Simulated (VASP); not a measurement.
# RbBH4 (C222) in VASP: a series of runs, part 2 of 2

VASP 6.6.1. The steps go on from the part before.

## Step 3: Electric field gradients, PBE

INCAR reads:

```
PREC = Accurate
ENCUT = 520
EDIFF = 1E-8
ISMEAR = -1
SIGMA = 0.03
LREAL = False
LASPH = True
NELM = 100
ALGO = Normal
ISIF = 2
LWAVE = False
LCHARG = False
GGA = PE
LEFG = True
NBANDS = 17
```

KPOINTS reads:

```
regular mesh
0
Gamma
  6 6 6
```

POSCAR reads:

```
RbBH4
1.0
    2.5671500000     -2.6839500000      0.0000000000
    2.5671500000      2.6839500000      0.0000000000
    0.0000000000      0.0000000000      3.9098000000
Rb B H
1 1 4
Direct
    0.0000000000      0.0000000000      0.0000000000
    0.5000000000      0.5000000000      0.5000000000
    0.7410000000      0.5010000000      0.6730000000
    0.2590000000      0.4990000000      0.6730000000
    0.4990000000      0.2590000000      0.3270000000
    0.5010000000      0.7410000000      0.3270000000
```

Potentials or basis: VASP PAW PBE potentials, release 64 (Rb_sv, B, H).

The run is started by

```console
$ cat potpaw_PBE.64/Rb_sv/POTCAR potpaw_PBE.64/B/POTCAR potpaw_PBE.64/H/POTCAR > POTCAR
$ mpirun -np 1 vasp_std > vasp.out
```

OUTCAR:

```text
PREC = Accurate
   ENCUT = 520
   EDIFF = 1E-8
   ISMEAR = -1
   LREAL = False
   LASPH = True
   NELM = 100
   ISIF = 2
   GGA = PE

 ion  position               nearest neighbor table
   1  0.000  0.000  0.000-   3 2.42   4 2.42   5 2.42   6 2.42   6 2.49   3 2.49   4 2.49   5 2.49
                             2 3.23   2 3.23   2 3.23   2 3.23   2 3.32   2 3.32   2 3.32   2 3.32
   2  0.500  0.500  0.500-   3 1.12   4 1.12   5 1.12   6 1.12   1 3.23   1 3.23   1 3.23   1 3.23
                             1 3.32   1 3.32   1 3.32   1 3.32
   3  0.741  0.501  0.673-   2 1.12   1 2.42   1 2.49   1 3.34
   4  0.259  0.499  0.673-   2 1.12   1 2.42   1 2.49   1 3.34
   5  0.499  0.259  0.327-   2 1.12   1 2.42   1 2.49   1 3.34
   6  0.501  0.741  0.327-   2 1.12   1 2.42   1 2.49   1 3.34

  LATTYP: Found a base centered orthorhombic cell.
 ALAT       =     5.1343000000
 B/A-ratio  =     1.0454979257
 C/A-ratio  =     0.7615059502

  Lattice vectors:

 A1 = (   2.5671500000,  -2.6839500000,   0.0000000000)
 A2 = (   2.5671500000,   2.6839500000,   0.0000000000)
 A3 = (   0.0000000000,   0.0000000000,   3.9098000000)

Analysis of symmetry for initial positions (statically):
=====================================================================
 Subroutine PRICEL returns:
 Original cell was already a primitive cell.

 Routine SETGRP: Setting up the symmetry group for a
 base centered orthorhombic supercell.

 Subroutine GETGRP returns: Found  4 space group operations
 (whereof  4 operations were pure point group operations)
 out of a pool of  8 trial point group operations.

The static configuration has the point symmetry D_2 .

Analysis of symmetry for dynamics (positions and initial velocities):
=====================================================================
 Subroutine PRICEL returns:
[... 662 lines left out ...]
  external PRESSURE =     225.0103811 kB  Pullay stress =       0.0000000 kB

 VOLUME and BASIS-vectors are now :
 -----------------------------------------------------------------------------
  energy-cutoff  :      520.00
  volume of cell :       53.88
      direct lattice vectors                 reciprocal lattice vectors
     2.567150000 -2.683950000  0.000000000     0.194768518 -0.186292591  0.000000000
     2.567150000  2.683950000  0.000000000     0.194768518  0.186292591  0.000000000
     0.000000000  0.000000000  3.909800000     0.000000000  0.000000000  0.255767558

 POSITION                                       TOTAL-FORCE (eV/Angst)
 -----------------------------------------------------------------------------------
      0.00000      0.00000      0.00000         0.000000      0.000000      0.000000
      2.56715      0.00000      1.95490         0.000000      0.000000      0.000000
      3.18840     -0.64415      2.63130         1.219516     -1.211698      0.885963
      1.94590      0.64415      2.63130        -1.219516      1.211698      0.885963
      1.94590     -0.64415      1.27850        -1.219516     -1.211698     -0.885963
      3.18840      0.64415      1.27850         1.219516      1.211698     -0.885963
 -----------------------------------------------------------------------------------
    total drift:                                0.000000     -0.000000      0.000000

  FREE ENERGIE OF THE ION-ELECTRON SYSTEM (eV)
  ---------------------------------------------------
  free  energy   TOTEN  =       -21.9171337705 eV

  energy  without entropy=      -21.9171337705  energy(sigma->0) =      -21.91713377

 Electric field gradients (V/A^2)
---------------------------------------------------------------------
 ion       V_xx      V_yy      V_zz      V_xy      V_xz      V_yz
---------------------------------------------------------------------
   1     -12.720    15.563    -2.842     0.000     0.000     0.000
   2      -0.050    -0.144     0.193    -0.000     0.000    -0.000
   3      -0.897    -0.268     1.165   -13.056    15.333   -15.607
   4      -0.897    -0.268     1.165   -13.056   -15.333    15.607
   5      -0.897    -0.268     1.165    13.056    15.333    15.607
   6      -0.897    -0.268     1.165    13.056   -15.333   -15.607
---------------------------------------------------------------------

 Electric field gradients after diagonalization (V/A^2)
 (convention: |V_zz| > |V_xx| > |V_yy|)
----------------------------------------------------------------------
 ion       V_xx      V_yy      V_zz     asymmetry (V_yy - V_xx)/ V_zz
----------------------------------------------------------------------
   1     -12.720    -2.842    15.563       0.635
   2      -0.144    -0.050     0.193       0.485
   3     -15.778   -13.641    29.419       0.073
   4     -15.778   -13.641    29.419       0.073
   5     -15.778   -13.641    29.419       0.073
   6     -15.778   -13.641    29.419       0.073
----------------------------------------------------------------------

           NMR quadrupolar parameters

 Cq : quadrupolar parameter    Cq=e*Q*V_zz/h
 eta: asymmetry parameters     (V_yy - V_xx)/ V_zz
 Q  : nuclear electric quadrupole moment in mb (millibarn)
----------------------------------------------------------------------
 ion       Cq(MHz)       eta       Q (mb)
----------------------------------------------------------------------
   1       0.038       0.635       1.000
   2       0.000       0.485       1.000
   3       0.071       0.073       1.000
   4       0.071       0.073       1.000
   5       0.071       0.073       1.000
   6       0.071       0.073       1.000
----------------------------------------------------------------------
```

stdout:

```text
POSCAR found type information on POSCAR RbB H
 POSCAR found :  3 types and       6 ions
 scaLAPACK will be used
 LDA part: xc-table for (Slater+PW92), standard interpolation
 POSCAR, INCAR and KPOINTS ok, starting setup
 FFT: planning ... GRIDC
 FFT: planning ... GRID_SOFT
 FFT: planning ... GRID
 WAVECAR not read
 entering main loop
ion   1

ion   2

ion   3
     0.0000116    -1.1154156    -1.0601057    -0.0677101     1.0338550    -0.0487649
     0.0000158    -1.1154156    -1.0601057    -0.0677101     1.0338550    -0.0487649
     0.0000215    -1.1154156    -1.0601057    -0.0677101     1.0338550    -0.0487649
     0.0000293    -1.1154156    -1.0601057    -0.0677101     1.0338550    -0.0487649

     0.0000116    -1.1667966    -1.1089388    -0.0708291     1.0814788    -0.0510113
     0.0000158    -1.1667966    -1.1089388    -0.0708291     1.0814788    -0.0510113
     0.0000215    -1.1667966    -1.1089388    -0.0708291     1.0814788    -0.0510113
     0.0000293    -1.1667966    -1.1089388    -0.0708291     1.0814788    -0.0510113
[... 23 lines left out ...]
ion   6
     0.0000116     1.1154156    -1.0601057    -0.0677101    -1.0338550    -0.0487649
     0.0000158     1.1154156    -1.0601057    -0.0677101    -1.0338550    -0.0487649
     0.0000215     1.1154156    -1.0601057    -0.0677101    -1.0338550    -0.0487649
     0.0000293     1.1154156    -1.0601057    -0.0677101    -1.0338550    -0.0487649

     0.0000116     1.1667966    -1.1089388    -0.0708291    -1.0814788    -0.0510113
     0.0000158     1.1667966    -1.1089388    -0.0708291    -1.0814788    -0.0510113
     0.0000215     1.1667966    -1.1089388    -0.0708291    -1.0814788    -0.0510113
     0.0000293     1.1667966    -1.1089388    -0.0708291    -1.0814788    -0.0510113
```

Run time: 25 s. Hardware: 1 thread of Intel Xeon 6975P-C (Granite Rapids), shared host; peak memory 0.18 GiB.

Results:

- Free energy: -21.9171 eV
- Pressure: 22.5 GPa
- Largest force: 1.934 eV/Å
- Band gap on the k mesh: 5.37 eV, indirect (least direct gap 5.53 eV)

Forces on the atoms (eV/Å):
```
Rb   0.000  0.000  0.000
B    0.000  0.000  0.000
H    1.220 -1.212  0.886
H   -1.220  1.212  0.886
H   -1.220 -1.212 -0.886
H    1.220  1.212 -0.886
```

Levels at points of the mesh, in eV from the valence-band top:
```
           k point  band 5  band 6  band 7  band 8  band 9  band 10  band 11  band 12
(0.00, 0.00, 0.00)   -7.77   -1.57   -0.30    0.00    5.65     5.71     7.91    10.29
(0.50, 0.00, 0.00)   -5.85   -2.87   -1.53   -0.45    7.03     9.16     9.59    10.16
(0.50, 0.50, 0.00)   -6.61   -1.95   -1.63   -0.78    6.35     7.51     7.67     7.85
(0.00, 0.00, 0.50)   -5.98   -3.23   -0.38   -0.34    6.51     7.67     9.72    10.38
(0.50, 0.00, 0.50)   -6.85   -1.96   -1.59   -0.16    5.37     7.92     8.42     9.34
(0.50, 0.50, 0.50)   -6.05   -2.64   -2.42   -2.32    8.50     9.02    10.26    10.38
```

Electric field gradients, principal values (V/Å²):
```csv
atom,Vxx,Vyy,Vzz
1 Rb,-2.842,-12.720,15.563
2 B,-0.050,-0.144,0.193
3 H,-13.641,-15.778,29.419
4 H,-13.641,-15.778,29.419
5 H,-13.641,-15.778,29.419
6 H,-13.641,-15.778,29.419
```

Caveat: so large a pressure means that the cell lies far from this level's equilibrium, or that cutoff or potentials fall short; forces of over 1 eV/Å show positions far from the minimum, so gaps and moduli don't describe the material at rest.
